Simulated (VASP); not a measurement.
# Bi8HCl8O8 (a cell with a defect) in VASP: a series of runs, part 3 of 3

VASP 6.6.1. The steps go on from the part before.

### 4 Single point, PBEsol

The input, INCAR:

```
SYSTEM = Bi8HCl8O8
PREC = Accurate
ENCUT = 520
EDIFF = 1E-6
ISMEAR = -1
SIGMA = 0.05
LREAL = Auto
LASPH = .TRUE.
NELM = 100
ALGO = Fast
ISIF = 2
LWAVE = .FALSE.
LCHARG = .FALSE.
GGA = PS
NELECT = 224.0
NBANDS = 130
```

The input, KPOINTS:

```
Automatic mesh
0
G
  1 1 1
  0 0 0
```

The input, POSCAR:

```
Bi8HCl8O8
1.0
    7.7867930000      0.0000000000      0.0000000000
    0.0000000000      7.7867930000      0.0000000000
    0.0000000000      0.0000000000      7.4931890000
Bi Cl O H
8 8 8 1
Direct
   -0.0132660519      0.2470978746      0.8569915960
    0.2485618919     -0.0339549286      0.1588642699
   -0.0098243269      0.7651160112      0.8203850190
    0.2247651890      0.4850520619      0.1633883784
    0.5062032598      0.2567809366      0.8192106191
    0.7470212705     -0.0218318376      0.1652167055
    0.4940673266      0.7442987119      0.8135254563
    0.7598250011      0.4958652426      0.1600386698
    0.2521448817      0.0229619562      0.6547012227
    0.0283813888      0.2098681704      0.4085176552
    0.2856760158      0.5336985329      0.6207904271
   -0.0011814877      0.7567813861      0.3330758106
    0.7769694148     -0.0113653978      0.6470542782
    0.4964303019      0.2489471596      0.4022853287
    0.7691870068      0.5101458328      0.5962347940
    0.5220634477      0.7447481909      0.3822804950
   -0.0182745323      0.0137155309      0.0180297067
    0.2726411245      0.2563057731      0.0349650863
   -0.0204705583      0.5183777198      0.0031228360
    0.2352958400      0.7535066105     -0.0066860718
    0.4980098996      0.0015025441     -0.0041771267
    0.7327278380      0.2543023810      0.0122511257
    0.4923978331      0.4979585306     -0.0016681816
    0.7677872007      0.7376464226      0.0123979256
    0.2969515178      0.0977295788      0.4810902274
```

Potentials or basis: VASP PAW PBE potentials, release 64 (Bi_d, Cl, O, H).

Run with:

```
cat potpaw_PBE.64/Bi_d/POTCAR potpaw_PBE.64/Cl/POTCAR potpaw_PBE.64/O/POTCAR potpaw_PBE.64/H/POTCAR > POTCAR
mpirun -np 1 vasp_gam > vasp.out
```

OUTCAR:

```text
SYSTEM = Bi8HCl8O8
   PREC = Accurate
   ENCUT = 520
   EDIFF = 1E-6
   ISMEAR = -1
   LREAL = Auto
   LASPH = .TRUE.
   NELM = 100
   ISIF = 2
   GGA = PS
   NELECT = 224.0

 ion  position               nearest neighbor table
   1  0.987  0.247  0.857-  17 2.18  22 2.30  19 2.38  18 2.60  13 3.03   9 3.10   8 3.47   4 3.48
                             6 3.63   2 3.75   5 3.75   3 3.76
   2  0.249  0.966  0.159-  20 2.07  21 2.31  17 2.36  18 2.45  12 2.85  10 3.17  16 3.21   3 3.60
                             7 3.65   1 3.75   4 3.75   6 3.88   6 3.91
   3  0.990  0.765  0.820-  24 2.26  20 2.31  19 2.36  17 2.44  13 2.73  15 3.12   9 3.12  11 3.28
                             2 3.60   6 3.61   8 3.75   1 3.76   4 3.83   7 3.87
   4  0.225  0.485  0.163-  18 2.06  19 2.27  23 2.43  20 2.45  12 3.03  10 3.21   1 3.48   8 3.62
                             2 3.75   5 3.82   3 3.83   7 3.92
   5  0.506  0.257  0.819-  22 2.28  23 2.31  21 2.39  18 2.43   9 2.96  14 3.13  11 3.13  13 3.24
                             8 3.73   1 3.75   7 3.80   4 3.82   6 3.87
   6  0.747  0.978  0.165-  17 2.15  24 2.20  21 2.32  22 2.44  12 2.90  16 3.00   3 3.61   1 3.63
                             8 3.76   7 3.76   5 3.87   2 3.88   2 3.91
   7  0.494  0.744  0.814-  23 2.37  21 2.42  20 2.42  24 2.60  11 2.72   9 3.11  13 3.17  16 3.24
                            15 3.25   2 3.65   6 3.76   5 3.80   8 3.84   3 3.87   4 3.92
   8  0.760  0.496  0.160-  19 2.08  24 2.18  22 2.19  23 2.41  12 3.05  16 3.16  15 3.27   1 3.47
                             4 3.62   5 3.73   3 3.75   6 3.76   7 3.84
   9  0.252  0.023  0.655-  25 1.47   5 2.96   1 3.10   7 3.11   3 3.12
  10  0.028  0.210  0.409-   2 3.17   4 3.21
  11  0.286  0.534  0.621-   7 2.72   5 3.13   3 3.28
  12  0.999  0.757  0.333-   2 2.85   6 2.90   4 3.03   8 3.05
  13  0.777  0.989  0.647-   3 2.73   1 3.03   7 3.17   5 3.24
  14  0.496  0.249  0.402-   5 3.13
  15  0.769  0.510  0.596-   3 3.12   7 3.25   8 3.27
  16  0.522  0.745  0.382-   6 3.00   8 3.16   2 3.21   7 3.24
  17  0.982  0.014  0.018-   6 2.15   1 2.18   2 2.36   3 2.44
  18  0.273  0.256  0.035-   4 2.06   5 2.43   2 2.45   1 2.60
  19  0.980  0.518  0.003-   8 2.08   4 2.27   3 2.36   1 2.38
  20  0.235  0.754  0.993-   2 2.07   3 2.31   7 2.42   4 2.45
  21  0.498  0.002  0.996-   2 2.31   6 2.32   5 2.39   7 2.42
  22  0.733  0.254  0.012-   8 2.19   5 2.28   1 2.30   6 2.44
  23  0.492  0.498  0.998-   5 2.31   7 2.37   8 2.41   4 2.43
  24  0.768  0.738  0.012-   8 2.18   6 2.20   3 2.26   7 2.60
  25  0.297  0.098  0.481-   9 1.47

[... 194 lines left out ...]
 NGX is ok and might be reduce to    60
   NGX = 29   NGY = 29   NGZ = 27

 number of electron     224.0000014 magnetization

 Free energy of the ion-electron system (eV)
  ---------------------------------------------------
  ext. energy  EPLUGINS =         0.00000000
  ---------------------------------------------------
  free energy    TOTEN  =      -127.76391891 eV

  energy without entropy =     -127.76391891  energy(sigma->0) =     -127.76391891

 E-fermi :   5.9325     XC(G=0): -10.4113

 val. band max:        4.6365395901   @ k =   0.0000   0.0000   0.0000
 cond. band min:       7.3635129102   @ k =   0.0000   0.0000   0.0000
 fundamental gap:      2.7269733201
 Fermi energy:         5.9325443836

 k-point     1 :       0.0000    0.0000    0.0000
  band No.  band energies     occupation
      1     -17.6801      2.00000
      2     -17.6499      2.00000
      3     -17.6083      2.00000
      4     -17.5313      2.00000
      5     -17.5194      2.00000
      6     -17.5065      2.00000
[... 116 lines left out ...]
    123       9.4812      0.00000
    124       9.5573      0.00000
 [bands above 124 left out]

------------------------ aborting loop because EDIFF is reached ----------------------------------------

  FORCE on cell =-STRESS in cart. coord.  units (eV):
  Direction    XX          YY          ZZ          XY          YZ          ZX
  --------------------------------------------------------------------------------------
  -------------------------------------------------------------------------------------
  Total       -2.6130836      1.6654973    -14.9742638     -1.2107475      5.6197478     -0.2548585
  in kB       -9.2146732      5.8731431    -52.8046436     -4.2695313     19.8172535     -0.8987227
  external PRESSURE =     -18.7153912 kB  Pullay stress =       0.0000000 kB

 VOLUME and BASIS-vectors are now :
 -----------------------------------------------------------------------------
  energy-cutoff  :      520.00
  volume of cell :      454.34
      direct lattice vectors                 reciprocal lattice vectors
     7.786793000  0.000000000  0.000000000     0.128422574  0.000000000  0.000000000
     0.000000000  7.786793000  0.000000000     0.000000000  0.128422574  0.000000000
     0.000000000  0.000000000  7.493189000     0.000000000  0.000000000  0.133454528

 POSITION                                       TOTAL-FORCE (eV/Angst)
 -----------------------------------------------------------------------------------
      7.68349      1.92410      6.42160        -0.217563      0.632355     -0.595060
      1.93550      7.52239      1.19040         0.730206      1.861514      1.062079
      7.71029      5.95780      6.14730        -0.468395     -1.089403      0.108390
      1.75020      3.77700      1.22430         1.533373      1.086231      1.010963
      3.94170      1.99950      6.13850        -0.210571      0.332049      1.556458
      5.81690      7.61679      1.23800        -1.505023      0.553332      1.247730
[... 17 lines left out ...]
      5.97860      5.74390      0.09290        -1.113329      1.129435     -1.131492
      2.31230      0.76100      3.60490         0.428455      0.452860      0.897286
 -----------------------------------------------------------------------------------
    total drift:                               -0.023425     -0.007640      0.025352

  FREE ENERGIE OF THE ION-ELECTRON SYSTEM (eV)
  ---------------------------------------------------
  free  energy   TOTEN  =      -127.7639189108 eV

  energy  without entropy=     -127.7639189108  energy(sigma->0) =     -127.76391891
```

stdout:

```text
POSCAR found type information on POSCAR BiClO H
 POSCAR found :  4 types and      25 ions
 scaLAPACK will be used
 -----------------------------------------------------------------------------
|                                                                             |
|                                                                             |
|     You enforced a specific xc type in the INCAR file but a different       |
|     I HOPE YOU KNOW WHAT YOU ARE DOING!                                     |
|                                                                             |
 -----------------------------------------------------------------------------

 LDA part: xc-table for (Slater+PW92), standard interpolation
 POSCAR, INCAR and KPOINTS ok, starting setup
 FFT: planning ... GRIDC
 FFT: planning ... GRID_SOFT
 FFT: planning ... GRID
 WAVECAR not read
 entering main loop
 the old and the new charge density differ
 old charge density:   225.00000 new  224.00000
    0.244E+01
```

Run time: 51 s. Hardware: 1 thread of AMD EPYC 9R45 (Zen 5), shared host; peak memory 0.42 GiB.

What came out:

```
Free energy            : -127.7639 eV
Largest force          : 3.131 eV/Å
Band gap on the k mesh : 2.73 eV, direct
```

Forces in eV/Å, atoms in the order of the input:
```
Bi  -0.218  0.632 -0.595
Bi   0.730  1.862  1.062
Bi  -0.468 -1.089  0.108
Bi   1.533  1.086  1.011
Bi  -0.211  0.332  1.556
Bi  -1.505  0.553  1.248
Bi   0.352 -0.620  0.991
Bi  -2.475  0.333  1.888
Cl   0.407 -0.367 -0.546
Cl  -0.190  0.720 -1.014
Cl  -0.648 -0.231  0.649
Cl   0.127  0.018  0.469
Cl  -0.382  0.430  0.312
Cl  -0.637 -0.716 -0.109
Cl   0.096 -0.128  1.319
Cl  -0.305  0.590 -0.798
O    1.631 -0.507 -1.014
O   -1.194 -1.660 -1.803
O    2.177 -1.862 -1.159
O    0.441 -0.896 -1.159
O    0.084 -0.679 -0.562
O    0.922 -0.370 -1.086
O    0.417  0.985 -0.532
O   -1.113  1.129 -1.131
H    0.428  0.453  0.897
```

Levels at points of the mesh, in eV from the valence-band top:
```csv
k point,band 110,band 111,band 112,band 113,band 114,band 115
"(0.00, 0.00, 0.00)",-0.18,-0.05,0.00,2.73,2.99,3.28
```

Caveat: the cell carries a net charge on a neutralising background, which shifts energy and pressure; the cell is charged against a uniform background, so pressure and absolute levels hang on convention; the PAW data sets were made with another functional, which shifts forces and pressure a little; spin-orbit coupling is left out, which as a rule narrows the gap of such compounds by several tenths of an eV.

### 5 Single point, PBEsol

The input, INCAR:

```
PREC = Accurate
ENCUT = 520
EDIFF = 1E-7
ISMEAR = -1
SIGMA = 0.05
LREAL = Auto
LASPH = True
NELM = 80
ALGO = Fast
ISIF = 2
LWAVE = False
LCHARG = False
GGA = PS
NELECT = 224.0
NBANDS = 130
```

The input, KPOINTS:

```
regular mesh
0
Gamma
  1 1 1
```

The input, POSCAR:

```
Bi8HCl8O8
1.0
    7.7867930000      0.0000000000      0.0000000000
    0.0000000000      7.7867930000      0.0000000000
    0.0000000000      0.0000000000      7.4931890000
Bi Cl O H
8 8 8 1
Direct
   -0.0261083093      0.2395851540      0.8511996695
    0.2456081727     -0.0273411660      0.1470001624
    0.0048929001      0.7609808043      0.8120040746
    0.2278730152      0.4752919462      0.1640556511
    0.5132022901      0.2589255936      0.8242818912
    0.7418843675     -0.0209071950      0.1661241963
    0.4868242934      0.7358998756      0.8111366202
    0.7547266249      0.5096578270      0.1613465242
    0.2827736656      0.0418400746      0.6532198774
    0.0391175160      0.2199750269      0.3809993315
    0.2783816136      0.5283689961      0.6464804238
   -0.0252093513      0.7722306218      0.3133512314
    0.7995717878     -0.0178122110      0.6340958436
    0.4631560130      0.2314560051      0.3875519488
    0.7935487691      0.5030825913      0.5845708683
    0.5527436006      0.7765327780      0.3512923536
    0.0173627320     -0.0303205697      0.0001601454
    0.2418453913      0.2262677331      0.0028425814
    0.0135357393      0.4822652920     -0.0329098866
    0.2586045372      0.7396112880     -0.0559841744
    0.5303467037      0.0233215394     -0.0477366846
    0.7421283704      0.2670033735     -0.0134655619
    0.4968155696      0.5212672277      0.0185635248
    0.7453004080      0.7506813139     -0.0313751595
    0.3130300240      0.1666154475      0.5155615319
```

Run with:

```
cat potpaw_PBE.64/Bi_d/POTCAR potpaw_PBE.64/Cl/POTCAR potpaw_PBE.64/O/POTCAR potpaw_PBE.64/H/POTCAR > POTCAR
mpirun -np 1 vasp_gam > vasp.out
```

Run time: 60 s. Hardware: 1 thread of AMD EPYC 9R45 (Zen 5), shared host; peak memory 0.42 GiB.

Results (log left out):

* Free energy: -127.3896 eV
* Largest force: 2.939 eV/Å
* Band gap on the k mesh: 2.67 eV, direct

Forces on the atoms (eV/Å):
```
Bi   1.639 -0.812 -2.300
Bi   1.136  0.683  0.197
Bi  -1.148 -1.435 -0.773
Bi   0.755 -0.682 -0.776
Bi  -0.800  0.796  0.188
Bi  -0.192  0.651 -1.158
Bi   2.514  0.521 -0.529
Bi  -0.533  0.569 -0.738
Cl  -1.130 -1.243  0.568
Cl  -0.203  0.292 -1.062
Cl  -0.519 -0.812 -0.949
Cl   0.990 -0.897  0.580
Cl  -0.523  0.605 -0.202
Cl   0.612  0.745 -0.964
Cl  -0.238 -0.382  0.626
Cl  -0.721 -0.474  0.076
O   -1.519  1.348 -0.325
O    0.680  1.043  0.277
O   -0.250  1.886  1.625
O   -0.986  1.156  2.374
O   -0.816 -2.045  1.289
O    0.209  0.297  1.327
O   -0.124 -1.137 -0.073
O    0.774 -0.649  1.283
H    0.392 -0.023 -0.562
```

Levels at points of the mesh, in eV from the valence-band top:
```
           k point  band 108  band 109  band 110  band 111  band 112  band 113  band 114  band 115  band 116  band 117
(0.00, 0.00, 0.00)     -0.50     -0.41     -0.38     -0.06      0.00      2.67      3.06      3.23      3.32      3.62
```

Caveat: the cell carries a net charge on a neutralising background, which shifts energy and pressure; the cell is charged against a uniform background, so pressure and absolute levels hang on convention; the PAW data sets were made with another functional, which shifts forces and pressure a little; spin-orbit coupling is left out, which as a rule narrows the gap of such compounds by several tenths of an eV.
